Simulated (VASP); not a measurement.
# Si15C15F (a cell with a defect) in VASP: a series of runs

Runs on Si15C15F (a cell with a defect). Level: PBE. Tasks: single point.

All numbers are computed with VASP 6.6.1; they aren't measurements. Logs are shortened: lines on timing, memory, paths and dates and some standing lists are left out, and cuts for length are marked.

### Step 1. The cell of the first run

The cell holds a defect, 31 atoms: a = 6.188 Å, b = 6.188 Å, c = 10.129 Å, α = 90.00°, β = 90.00°, γ = 120.00°.

### Step 2. Single point, PBE

Contents of INCAR:

```
SYSTEM = Si15C15F
PREC = Accurate
ENCUT = 520
EDIFF = 1E-6
ISMEAR = -1
SIGMA = 0.01
LREAL = Auto
LASPH = .TRUE.
NELM = 120
ALGO = Normal
ISIF = 2
LWAVE = .FALSE.
LCHARG = .TRUE.
GGA = PE
LELF = .TRUE.
LVHAR = .TRUE.
NBANDS = 84
GGA_COMPAT = .FALSE.
```

Contents of KPOINTS:

```
Automatic mesh
0
Gamma
  1 1 1
  0.25 0.25 0.25
```

Contents of POSCAR:

```
Si15C15F
1.0
    6.1879230300      0.0000000560      0.0000000000
   -3.0939615635      5.3588985120      0.0000000000
    0.0000000000      0.0000000000     10.1287833600
Si C F
15 15 1
Direct
    0.3358865752      0.1684248100      0.9393112241
    0.0046383107      0.0027045690      0.6998452913
    0.0004844358      0.0096896675      0.1924017325
    0.3329960442      0.6648438020      0.9380429110
    0.1788677362      0.7918772770      0.4290542014
    0.0021437609      0.4993120024      0.6863766969
   -0.0039520820      0.4965892341      0.1887480574
    0.8351614444      0.1673493338      0.9398421361
    0.6615244008      0.3325407999      0.4349063534
    0.4994174514     -0.0033690467      0.6891497990
    0.4980719859      0.0039120911      0.1863971863
    0.8363082417      0.6679500655      0.9393822476
    0.6025972998      0.7910807917      0.4288352908
    0.5050797941      0.5031754375      0.6868636838
    0.4910381277      0.4968144848      0.1880992083
    0.3395222103      0.1686382728      0.7511548407
    0.1629163715      0.3391133939      0.2425690542
    0.0011956796      0.0006036019      0.0025938574
    0.3350600758      0.6642415064      0.7503832296
    0.1616648501      0.8355062468      0.2503149472
   -0.0202381970      0.5014399217      0.5048687587
   -0.0006661522      0.5014551783      0.0007439647
    0.8344060784      0.1647049195      0.7507102174
    0.6612062134      0.3348295632      0.2491163928
    0.4960200072      0.0006855575      0.5024573659
    0.4995599796     -0.0001994275      0.0007397665
    0.8393848587      0.6676985913      0.7526846839
    0.6616265156      0.8344726285      0.2491017031
    0.5297653524      0.5128308835      0.5073466953
    0.5022518354      0.5023678821      0.0000906866
    0.0172901281      0.0274289617      0.5300141534
```

Potentials or basis: VASP PAW PBE potentials, release 64 (Si, C, F).

Command:

```console
$ cat potpaw_PBE.64/Si/POTCAR potpaw_PBE.64/C/POTCAR potpaw_PBE.64/F/POTCAR > POTCAR
$ mpirun -np 1 vasp_std > vasp.out
```

OUTCAR:

```text
SYSTEM = Si15C15F
   PREC = Accurate
   ENCUT = 520
   EDIFF = 1E-6
   ISMEAR = -1
   LREAL = Auto
   LASPH = .TRUE.
   NELM = 120
   ISIF = 2
   GGA = PE

 ion  position               nearest neighbor table
   1  0.336  0.168  0.939-  26 1.89  30 1.89  18 1.90  16 1.91   2 3.01  11 3.05  15 3.07   4 3.08
                             8 3.09  12 3.09  12 3.09   8 3.10  10 3.11   4 3.11  14 3.12   3 3.13
   2  0.005  0.003  0.700-  31 1.73  23 1.85  16 1.87  27 1.87   1 3.01  12 3.02   8 3.02  10 3.08
                             6 3.08  14 3.09  14 3.10  10 3.11   6 3.11
   3  0.000  0.010  0.192-  17 1.84  20 1.89  28 1.90  18 1.92  15 3.03   7 3.03   8 3.09  11 3.09
                            11 3.10   1 3.13
   4  0.333  0.665  0.938-  30 1.89  22 1.90  19 1.90  26 1.90  15 3.08   8 3.08   1 3.08  12 3.08
                            10 3.08  11 3.10  12 3.10   6 3.11   1 3.11   8 3.11  14 3.11   7 3.12
   5  0.179  0.792  0.429-  21 1.77  20 1.84  25 1.88  31 2.37  13 2.62   7 2.91  11 3.01   9 3.04
                             6 3.05
   6  0.002  0.499  0.686-  21 1.84  27 1.90  19 1.90  23 1.91   5 3.05  10 3.08   2 3.08  14 3.09
                            14 3.10   4 3.11   2 3.11  10 3.11   8 3.12  12 3.13   9 3.13
   7  0.996  0.497  0.189-  17 1.82  24 1.90  22 1.90  20 1.92   5 2.91   3 3.03  15 3.06  11 3.07
                             9 3.07   8 3.08  12 3.09   4 3.12  11 3.12  15 3.13
   8  0.835  0.167  0.940-  18 1.89  22 1.89  26 1.90  23 1.92   2 3.02   7 3.08   4 3.08  11 3.08
                             3 3.09   1 3.09  12 3.09  12 3.09   1 3.10   4 3.11  10 3.11   6 3.12
   9  0.662  0.333  0.435-  29 1.83  21 1.85  24 1.88  25 1.91  13 3.04   5 3.04   7 3.07  11 3.07
                            15 3.08  14 3.10   6 3.13  10 3.14
  10  0.499  0.997  0.689-  19 1.89  16 1.89  25 1.89  23 1.90  14 3.07   6 3.08   2 3.08   4 3.08
                             1 3.11   2 3.11   6 3.11   8 3.11  14 3.12  13 3.13   9 3.14
  11  0.498  0.004  0.186-  26 1.88  24 1.88  28 1.89  20 1.92  13 3.01   5 3.01   1 3.05   7 3.07
                             9 3.07  15 3.07   8 3.08   3 3.09   3 3.10   4 3.10  15 3.12   7 3.12
  12  0.836  0.668  0.939-  22 1.87  27 1.89  30 1.89  18 1.89   2 3.02   4 3.08   7 3.09   1 3.09
                             8 3.09   1 3.09   8 3.09   4 3.10  14 3.11  15 3.13   6 3.13
  13  0.603  0.791  0.429-  29 1.74  28 1.85  25 1.88  31 2.45   5 2.62  15 2.91  11 3.01   9 3.04
                            14 3.05  10 3.13
  14  0.505  0.503  0.687-  29 1.82  19 1.89  16 1.91  27 1.91  13 3.05  10 3.07   6 3.09   2 3.09
                             9 3.10   2 3.10   6 3.10   4 3.11  12 3.11  10 3.12   1 3.12
  15  0.491  0.497  0.188-  17 1.84  24 1.88  30 1.91  28 1.91  13 2.91   3 3.03   7 3.06  11 3.07
                             1 3.07   9 3.08   4 3.08  11 3.12   7 3.13  12 3.13
  16  0.340  0.169  0.751-   2 1.87  10 1.89   1 1.91  14 1.91
  17  0.163  0.339  0.243-   7 1.82   3 1.84  15 1.84
  18  0.001  0.001  0.003-   8 1.89  12 1.89   1 1.90   3 1.92
  19  0.335  0.664  0.750-  10 1.89  14 1.89   6 1.90   4 1.90
  20  0.162  0.836  0.250-   5 1.84   3 1.89  11 1.92   7 1.92
  21  0.980  0.501  0.505-   5 1.77   6 1.84   9 1.85
  22  0.999  0.501  0.001-  12 1.87   8 1.89   4 1.90   7 1.90
  23  0.834  0.165  0.751-   2 1.85  10 1.90   6 1.91   8 1.92
  24  0.661  0.335  0.249-   9 1.88  11 1.88  15 1.88   7 1.90
  25  0.496  0.001  0.502-  13 1.88   5 1.88  10 1.89   9 1.91
  26  0.500  1.000  0.001-  11 1.88   1 1.89   8 1.90   4 1.90
  27  0.839  0.668  0.753-   2 1.87  12 1.89   6 1.90  14 1.91
  28  0.662  0.834  0.249-  13 1.85  11 1.89   3 1.90  15 1.91
  29  0.530  0.513  0.507-  13 1.74  14 1.82   9 1.83
  30  0.502  0.502  0.000-   4 1.89   1 1.89  12 1.89  15 1.91
  31  0.017  0.027  0.530-   2 1.73   5 2.37  13 2.45

  LATTYP: Found a hexagonal cell.
 ALAT       =     6.1879230300
 C/A-ratio  =     1.6368631786

  Lattice vectors:

 A1 = (   6.1879230300,   0.0000000560,   0.0000000000)
 A2 = (  -3.0939615635,   5.3588985120,   0.0000000000)
 A3 = (   0.0000000000,   0.0000000000,  10.1287833600)

Analysis of symmetry for initial positions (statically):
=====================================================================
 Subroutine PRICEL returns:
 Original cell was already a primitive cell.

 Routine SETGRP: Setting up the symmetry group for a
 hexagonal supercell.

 Subroutine GETGRP returns: Found  1 space group operations
 (whereof  1 operations were pure point group operations)
 out of a pool of 24 trial point group operations.

The static configuration has the point symmetry C_1 .

Analysis of symmetry for dynamics (positions and initial velocities):
=====================================================================
 Subroutine PRICEL returns:
 Original cell was already a primitive cell.

 Routine SETGRP: Setting up the symmetry group for a
 hexagonal supercell.

 Subroutine GETGRP returns: Found  1 space group operations
 (whereof  1 operations were pure point group operations)
 out of a pool of 24 trial point group operations.

The dynamic configuration has the point symmetry C_1 .

 Subroutine INISYM returns: Found  1 space group operations
 (whereof  1 operations are pure point group operations),
 and found     1 'primitive' translations

[... 82 lines left out ...]

 KPOINTS: Automatic mesh

Automatic generation of k-mesh.
 Grid dimensions read from file:
 generate k-points for:    1    1    1

 Generating k-lattice:

  Cartesian coordinates                     Fractional coordinates (reciprocal lattice)
     0.161605112  0.093302757  0.000000000     1.000000000  0.000000000  0.000000000
    -0.000000002  0.186605511  0.000000000     0.000000000  1.000000000  0.000000000
     0.000000000  0.000000000  0.098728541     0.000000000  0.000000000  1.000000000

  Length of vectors
     0.186605511  0.186605511  0.098728541

  Shift w.r.t. Gamma in fractional coordinates (k-lattice)
     0.250000000  0.250000000  0.250000000

 Subroutine IBZKPT returns following result:
 ===========================================

 Found      6 irreducible k-points:

 Following reciprocal coordinates:
            Coordinates               Weight
  0.250000  0.250000  0.250000      2.000000
 -0.250000  0.500000  0.250000      2.000000
  0.500000  0.250000  0.250000      2.000000
 -0.250000 -0.250000  0.250000      2.000000
  0.250000  0.500000  0.250000      2.000000
  0.500000 -0.250000  0.250000      2.000000
   k-points           NKPTS =      6   k-points in BZ     NKDIM =      6   number of bands    NBANDS=     84
   number of dos      NEDOS =    301   number of ions     NIONS =     31
   total plane-waves  NPLWV = 184320
   dimension x,y,z NGX =    48 NGY =   48 NGZ =   80
   dimension x,y,z NGXF=    96 NGYF=   96 NGZF=  160
   ions per type =              15  15   1
   NGX,Y,Z   is equivalent  to a cutoff of  12.90, 12.90, 13.13 a.u.
   NGXF,Y,Z  is equivalent  to a cutoff of  25.79, 25.79, 26.26 a.u.
 SYSTEM =  Si15C15F
   PREC   = accura    normal or accurate (medium, high low for compatibility)
   ISTART =      0    job   : 0-new  1-cont  2-samecut
   ICHARG =      2    charge: 1-file 2-atom 10-const
   ISPIN  =      1    spin polarized calculation?
   LNONCOLLINEAR =      F non collinear calculations
   LSORBIT =      F    spin-orbit coupling
   LASPH  =      T    aspherical Exc in radial PAW
   ENCUT  =  520.0 eV  38.22 Ry    6.18 a.u.  11.51 11.51 18.83*2*pi/ulx,y,z
   NELM   =    120;   NELMIN=  2; NELMDL= -5     # of ELM steps
   EDIFF  = 0.1E-05   stopping-criterion for ELM
   LREAL  =      T    real-space projection
   EDIFFG = 0.1E-04   stopping-criterion for IOM
   NSW    =      0    number of steps for IOM
   IBRION =     -1    ionic relax: 0-MD 1-quasi-New 2-CG
   NFREE  =      0    steps in history (QN), initial steepest desc. (CG)
   ISIF   =      2    stress and relaxation
   ISYM   =      2    0-nonsym 1-usesym 2-fastsym
   POTIM  = 0.5000    time-step for ionic-motion
   TEBEG  =    0.0;   TEEND  =   0.0 temperature during run
   PSTRESS=    0.0 pullay stress
   NELECT =     127.0000    total number of electrons
   NUPDOWN=      -1.0000    fix difference up-down
   EMIN   =  10.00;   EMAX   =-10.00  energy-range for DOS
   EFERMI =   0.00;   METHOD = LEGACY
   ISMEAR =    -1;   SIGMA  =   0.01  broadening in eV -4-tet -1-fermi 0-gaus
   EFERMI_NEDOS =   21; number of points for ismear=-14 and -15
   IALGO  =     38    algorithm
   IMIX   =      4    mixing-type and parameters
     AMIX     =   0.40;   BMIX     =  1.00
     AMIX_MAG =   1.60;   BMIX_MAG =  1.00
  volume/ion in A,a.u.               =      10.83        73.12
  Fermi-wavevector in a.u.,A,eV,Ry     =   1.183814  2.237084 19.067419  1.401416
  Thomas-Fermi vector in A             =   2.320041
   LORBIT       =      0    0 simple, 1 ext, 2 COOP (PROOUT), +10 PAW based schemes
   GGA     = PE    functional components
   LHFCALC =     F    Hartree Fock is set to
   AEXX    =    0.0000 exact exchange contribution
   IVDW    =     0    specifies the selected vdW correction
   LEPSILON=     F    determine dielectric tensor
   LRPA    =     F    only Hartree local field effects (RPA)
 non-spin polarized calculation
  energy-cutoff  :      520.00
  volume of cell :      335.88
 maximum number of plane-waves:      9024
 NGX is ok and might be reduce to    48
   NGX = 23   NGY = 23   NGZ = 37

 number of electron     127.0000003 magnetization

 Free energy of the ion-electron system (eV)
  ---------------------------------------------------
  ext. energy  EPLUGINS =         0.00000000
  ---------------------------------------------------
  free energy    TOTEN  =      -230.32921356 eV

  energy without entropy =     -230.32250560  energy(sigma->0) =     -230.32585958

 E-fermi :   8.1099     XC(G=0): -11.0642

 val. band max:        8.1088468485   @ k =  -0.2500  -0.2500   0.2500
 cond. band min:       8.1195546163   @ k =   0.2500   0.5000   0.2500
 fundamental gap:      0.0107077678
 Fermi energy:         8.1099304251

 k-point     1 :       0.2500    0.2500    0.2500
  band No.  band energies     occupation
      1     -17.8966      2.00000
      2      -7.1428      2.00000
      3      -6.5691      2.00000
      4      -6.1862      2.00000
      5      -6.0457      2.00000
      6      -5.6668      2.00000
[... 457 lines left out ...]
     74      12.5773      0.00000
     75      12.7435      0.00000
 [bands above 75 left out]

------------------------ aborting loop because EDIFF is reached ----------------------------------------

  FORCE on cell =-STRESS in cart. coord.  units (eV):
  Direction    XX          YY          ZZ          XY          YZ          ZX
  --------------------------------------------------------------------------------------
  -------------------------------------------------------------------------------------
  Total        1.7733683     -5.2396571      9.5668621     -1.5608104      0.9564609      1.6296734
  in kB        8.4592491    -24.9939979     45.6354541     -7.4453138      4.5624706      7.7738016
  external PRESSURE =       9.7002351 kB  Pullay stress =       0.0000000 kB

 VOLUME and BASIS-vectors are now :
 -----------------------------------------------------------------------------
  energy-cutoff  :      520.00
  volume of cell :      335.88
      direct lattice vectors                 reciprocal lattice vectors
     6.187923030  0.000000056  0.000000000     0.161605112  0.093302757  0.000000000
    -3.093961564  5.358898512  0.000000000    -0.000000002  0.186605511  0.000000000
     0.000000000  0.000000000 10.128783360     0.000000000  0.000000000  0.098728541

 POSITION                                       TOTAL-FORCE (eV/Angst)
 -----------------------------------------------------------------------------------
      1.55734      0.90257      9.51408        -0.118931      0.077198      0.061057
      0.02033      0.01449      7.08858         0.140169     -0.079948      0.098912
     -0.02698      0.05193      1.94880        -0.038575      0.043601      0.049641
      0.00355      3.56283      9.50123        -0.060299      0.073061     -0.030759
     -1.34322      4.24359      4.34580         0.064072     -0.213164      0.259483
     -1.53159      2.67576      6.95216         0.091123     -0.045334     -0.135491
[... 23 lines left out ...]
      1.55359      2.69214      0.00092         0.079197     -0.025470      0.024667
      0.02213      0.14699      5.36840         0.025137     -0.091352     -0.073021
 -----------------------------------------------------------------------------------
    total drift:                                0.010296     -0.026095     -0.024214

  FREE ENERGIE OF THE ION-ELECTRON SYSTEM (eV)
  ---------------------------------------------------
  free  energy   TOTEN  =      -230.3292135555 eV

  energy  without entropy=     -230.3225055980  energy(sigma->0) =     -230.32585958
```

Run time: 6.7 min. Hardware: 1 thread of Intel Xeon (Emerald Rapids), shared host; peak memory 0.47 GiB.

Results:

- Free energy: -230.3292 eV
- Pressure: 1.0 GPa
- Largest force: 0.350 eV/Å
- Band gap on the k mesh: zero (an odd number of electrons rules out a gap without spin polarisation)

Forces in eV/Å, atoms in the order of the input:
```
Si  -0.119  0.077  0.061
Si   0.140 -0.080  0.099
Si  -0.039  0.044  0.050
Si  -0.060  0.073 -0.031
Si   0.064 -0.213  0.259
Si   0.091 -0.045 -0.135
Si  -0.155  0.119 -0.033
Si  -0.107  0.024 -0.051
Si   0.237  0.008  0.066
Si   0.105 -0.051 -0.045
Si  -0.145  0.094  0.003
Si  -0.201  0.076 -0.019
Si  -0.141  0.182 -0.129
Si   0.078 -0.013  0.136
Si  -0.069 -0.025 -0.012
C   -0.190  0.022 -0.054
C    0.286 -0.168  0.006
C    0.016 -0.064  0.019
C   -0.142  0.081  0.049
C    0.124 -0.103 -0.077
C   -0.122  0.314 -0.096
C    0.110 -0.033 -0.017
C   -0.201  0.178  0.044
C    0.153 -0.094 -0.079
C    0.057 -0.008 -0.074
C    0.094 -0.059  0.007
C   -0.242  0.073  0.040
C    0.198 -0.057  0.156
C    0.075 -0.234 -0.094
C    0.079 -0.025  0.025
F    0.025 -0.091 -0.073
```

Caveat: the k points lie up to 0.59 Å⁻¹ apart, too coarse for converged energies and pressures of a metal; an odd number of electrons without spin polarisation forces a metal; a magnetic or distorted state may lie lower.

(Part 1 of 2 ends here.)
